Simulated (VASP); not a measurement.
# MgRh (Pm-3m) in VASP: elastic constants with PBEsol

Aim: the elastic constants of MgRh with PBEsol.

All numbers are computed with VASP 6.6.1; they aren't measurements. Logs are shortened: lines on timing, memory, paths and dates and some standing lists are left out, and cuts for length are marked.

### Step 1. The cell of the first run

Symmetry: Pm-3m, No. 221, cubic system. The conventional cell has a = 3.015 Å, b = 3.015 Å, c = 3.015 Å, α = 90.00°, β = 90.00°, γ = 90.00°. Within 3.4 Å of Mg (site symmetry m-3m) lie 8 Rh at 2.61 Å and 6 Mg at 3.02 Å. Rh (site symmetry m-3m) has 8 Mg at 2.61 Å and 6 Rh at 3.02 Å within 3.4 Å.

### Step 2. Elastic constants, PBEsol

Contents of INCAR:

```
SYSTEM = MgRh
  ALGO = Normal
  EDIFF = 1E-8
  ENCUT = 600
  GGA = PS
  IBRION = 6
  ISIF = 3
  ISMEAR = -1
  LASPH = .TRUE.
  LCHARG = .FALSE.
  LREAL = .FALSE.
  LWAVE = .FALSE.
  NELM = 100
  NFREE = 2
  NSW = 1
  POTIM = 0.015
  PREC = Accurate
  SIGMA = 0.1
```

Contents of KPOINTS:

```
k-points
0
G
  16 16 16
  0 0 0
```

Contents of POSCAR:

```
MgRh
1.0
    3.0150601384      0.0000000000      0.0000000000
    0.0000000000      3.0150601384      0.0000000000
    0.0000000000      0.0000000000      3.0150601384
Mg Rh
1 1
Direct
    0.0000000000      0.0000000000      0.0000000000
    0.5000000000      0.5000000000      0.5000000000
```

Potentials or basis: VASP PAW PBE potentials, release 64 (Mg, Rh_pv).

The run is started by

```bash
> cat potpaw_PBE.64/Mg/POTCAR potpaw_PBE.64/Rh_pv/POTCAR > POTCAR
> mpirun -np 1 vasp_std > vasp.out
```

OUTCAR:

```text
SYSTEM = MgRh
   EDIFF = 1E-8
   ENCUT = 600
   GGA = PS
   IBRION = 6
   ISIF = 3
   ISMEAR = -1
   LASPH = .TRUE.
   LREAL = .FALSE.
   NELM = 100
   NFREE = 2
   NSW = 1
   POTIM = 0.015
   PREC = Accurate

 ion  position               nearest neighbor table
   1  0.000  0.000  0.000-   2 2.61   2 2.61   2 2.61   2 2.61   2 2.61   2 2.61   2 2.61   2 2.61

   2  0.500  0.500  0.500-   1 2.61   1 2.61   1 2.61   1 2.61   1 2.61   1 2.61   1 2.61   1 2.61

  LATTYP: Found a simple cubic cell.
 ALAT       =     3.0150601384

  Lattice vectors:

 A1 = (   3.0150601384,   0.0000000000,   0.0000000000)
 A2 = (   0.0000000000,   3.0150601384,   0.0000000000)
 A3 = (   0.0000000000,   0.0000000000,   3.0150601384)

Analysis of symmetry for initial positions (statically):
=====================================================================
 Subroutine PRICEL returns:
 Original cell was already a primitive cell.

 Routine SETGRP: Setting up the symmetry group for a
 simple cubic supercell.

 Subroutine GETGRP returns: Found 48 space group operations
 (whereof 48 operations were pure point group operations)
 out of a pool of 48 trial point group operations.

The static configuration has the point symmetry O_h .

Analysis of symmetry for dynamics (positions and initial velocities):
=====================================================================
 Subroutine PRICEL returns:
 Original cell was already a primitive cell.

 Routine SETGRP: Setting up the symmetry group for a
 simple cubic supercell.

 Subroutine GETGRP returns: Found 48 space group operations
 (whereof 48 operations were pure point group operations)
 out of a pool of 48 trial point group operations.

The dynamic configuration has the point symmetry O_h .

 Subroutine INISYM returns: Found 48 space group operations
[... 691 lines left out ...]
      1     -37.8111      2.00000
      2     -37.6933      2.00000
      3     -37.6735      2.00000
      4       3.3165      2.00000
      5       4.4492      2.00000
      6       4.9381      2.00000
      7       6.1534      2.00000
      8       6.5384      1.99990
      9       7.2731      1.85926
     10       9.4549      0.00000
     11      16.8903      0.00000
     12      18.2518      0.00000

 [... further k-points ...]

------------------------ aborting loop because EDIFF is reached ----------------------------------------

  FORCE on cell =-STRESS in cart. coord.  units (eV):
  Direction    XX          YY          ZZ          XY          YZ          ZX
  --------------------------------------------------------------------------------------
  -------------------------------------------------------------------------------------
  Total        1.7452660      1.7484375      1.7484375      0.0000000      0.0000000      0.0000000
  in kB      102.0197556    102.2051436    102.2051436      0.0000000      0.0000000      0.0000000
  external PRESSURE =     102.1433476 kB  Pullay stress =       0.0000000 kB
[... 17 lines left out ...]
  FREE ENERGIE OF THE ION-ELECTRON SYSTEM (eV)
  ---------------------------------------------------
  free  energy   TOTEN  =       -10.5938302786 eV

  energy  without entropy=      -10.5521587067  energy(sigma->0) =      -10.57299449

 INTERNAL STRAIN TENSORS FROM STRAINED CELLS
 ============================================

 INTERNAL STRAIN TENSOR FOR ION    1 for displacements in x,y,z  (eV/Angst):
          X           Y           Z          XY          YZ          ZX
  --------------------------------------------------------------------------------
  x     0.00000     0.00000     0.00000     0.00000     0.00000     0.00000
  y     0.00000     0.00000     0.00000     0.00000     0.00000     0.00000
  z     0.00000     0.00000     0.00000     0.00000     0.00000     0.00000

 INTERNAL STRAIN TENSORS FROM DISPLACED ATOMS
 ============================================

 INTERNAL STRAIN TENSOR FOR ION    1 for displacements in x,y,z  (eV/Angst):
          X           Y           Z          XY          YZ          ZX
  --------------------------------------------------------------------------------
  x     0.00000     0.00000     0.00000     0.00000     0.00000     0.00000
  y     0.00000     0.00000     0.00000     0.00000     0.00000     0.00000
  z     0.00000     0.00000     0.00000     0.00000     0.00000     0.00000

 INTERNAL STRAIN TENSOR FOR ION    2 for displacements in x,y,z  (eV/Angst):
          X           Y           Z          XY          YZ          ZX
  --------------------------------------------------------------------------------
  x     0.00000     0.00000     0.00000     0.00000     0.00000     0.00000
  y     0.00000     0.00000     0.00000     0.00000     0.00000     0.00000
  z     0.00000     0.00000     0.00000     0.00000     0.00000     0.00000

 Eigenvectors and eigenvalues of the dynamical matrix
 ----------------------------------------------------

   1 f  =    9.626970 THz    60.488038 2PiTHz  321.121164 cm-1    39.813932 meV
             X         Y         Z           dx          dy          dz
      0.000000  0.000000  0.000000    -0.000000    0.899452    0.000000
      1.507530  1.507530  1.507530    -0.000000   -0.437020    0.000000
[... 21 lines left out ...]
   6 f/i=    0.000902 THz     0.005666 2PiTHz    0.030082 cm-1     0.003730 meV
             X         Y         Z           dx          dy          dz
      0.000000  0.000000  0.000000     0.000000    0.000000   -0.437020
      1.507530  1.507530  1.507530    -0.000000    0.000000   -0.899452

--------------------------------------------------------------------------------------------------------

 ELASTIC MODULI CONTR FROM IONIC RELAXATION (kBar)
 Direction    XX          YY          ZZ          XY          YZ          ZX
 --------------------------------------------------------------------------------
 XX           0.0000      0.0000      0.0000      0.0000      0.0000      0.0000
 YY           0.0000      0.0000      0.0000      0.0000      0.0000      0.0000
 ZZ           0.0000      0.0000      0.0000      0.0000      0.0000      0.0000
 XY           0.0000      0.0000      0.0000      0.0000      0.0000      0.0000
 YZ           0.0000      0.0000      0.0000      0.0000      0.0000      0.0000
 ZX           0.0000      0.0000      0.0000      0.0000      0.0000      0.0000
 --------------------------------------------------------------------------------

 TOTAL ELASTIC MODULI (kBar)
 Direction    XX          YY          ZZ          XY          YZ          ZX
 --------------------------------------------------------------------------------
 XX        2294.1084   1296.3553   1296.3553     -0.0000      0.0000     -0.0000
 YY        1296.3553   2294.1084   1296.3553     -0.0000     -0.0000      0.0000
 ZZ        1296.3553   1296.3553   2294.1084      0.0000     -0.0000      0.0000
 XY          -0.0000     -0.0000      0.0000   1011.9974      0.0000      0.0000
 YZ           0.0000     -0.0000     -0.0000      0.0000   1011.9974      0.0000
 ZX          -0.0000      0.0000      0.0000      0.0000      0.0000   1011.9974
 --------------------------------------------------------------------------------
```

stdout:

```text
POSCAR found type information on POSCAR MgRh
 POSCAR found :  2 types and       2 ions
 scaLAPACK will be used
 -----------------------------------------------------------------------------
|                                                                             |
|                                                                             |
|     You enforced a specific xc type in the INCAR file but a different       |
|     I HOPE YOU KNOW WHAT YOU ARE DOING!                                     |
|                                                                             |
[... 33 lines left out ...]
 Finite differences progress:
 bond charge predicted
 Finite differences progress:
 bond charge predicted
 Finite differences progress:
 bond charge predicted
 Finite differences progress:
 bond charge predicted
 Finite differences progress:
 bond charge predicted
 Finite differences progress:
```

Wall time 42 min (1 thread of Intel Xeon 8259CL, shared host); peak memory 0.92 GiB.

What came out:

```yaml
Elastic_constants_C11_C12_C44: 240, 140, 101 GPa
Voigt_bulk_modulus: 173 GPa
Highest_phonon_frequency_at_Γ: 321 cm⁻¹
```

Phonon frequencies in cm⁻¹ (negative: imaginary):
```csv
q point,frequencies
"(0.000, 0.000, 0.000)",0 0 0 321 321 321
```

Elastic tensor in Voigt notation (GPa, in the Cartesian axes of the cell as first typed):
```
240 140 140   0   0   0
140 240 140   0   0   0
140 140 240   0   0   0
  0   0   0 101   0   0
  0   0   0   0 101   0
  0   0   0   0   0 101
```

Clamped-ion elastic tensor (GPa):
```
240 140 140   0   0   0
140 240 140   0   0   0
140 140 240   0   0   0
  0   0   0 101   0   0
  0   0   0   0 101   0
  0   0   0   0   0 101
```

On the elastic constants: the cell is under a pressure of 10.2 GPa, the mean of the first three numbers on the first "in kB" line of OUTCAR. That line isn't among those quoted here. By convention, VASP's IBRION = 6 tables give the curvature of the energy in logarithmic strain, while the moduli and stability follow from the slopes of stress against strain. In a stressed cell the two differ by the pressure in the nine constants of the upper-left block (C11, C12, …, C33). So 10.2 GPa was added to those nine, and the others, such as C44, are unchanged. That makes C11 240 GPa in place of 229, and the Voigt bulk modulus 173 GPa in place of 163. The table in the OUTCAR excerpt is as VASP printed it.

Caveat: the cell is under stress, which shifts elastic constants; the PAW data sets were made with another functional, which shifts forces and pressure a little.
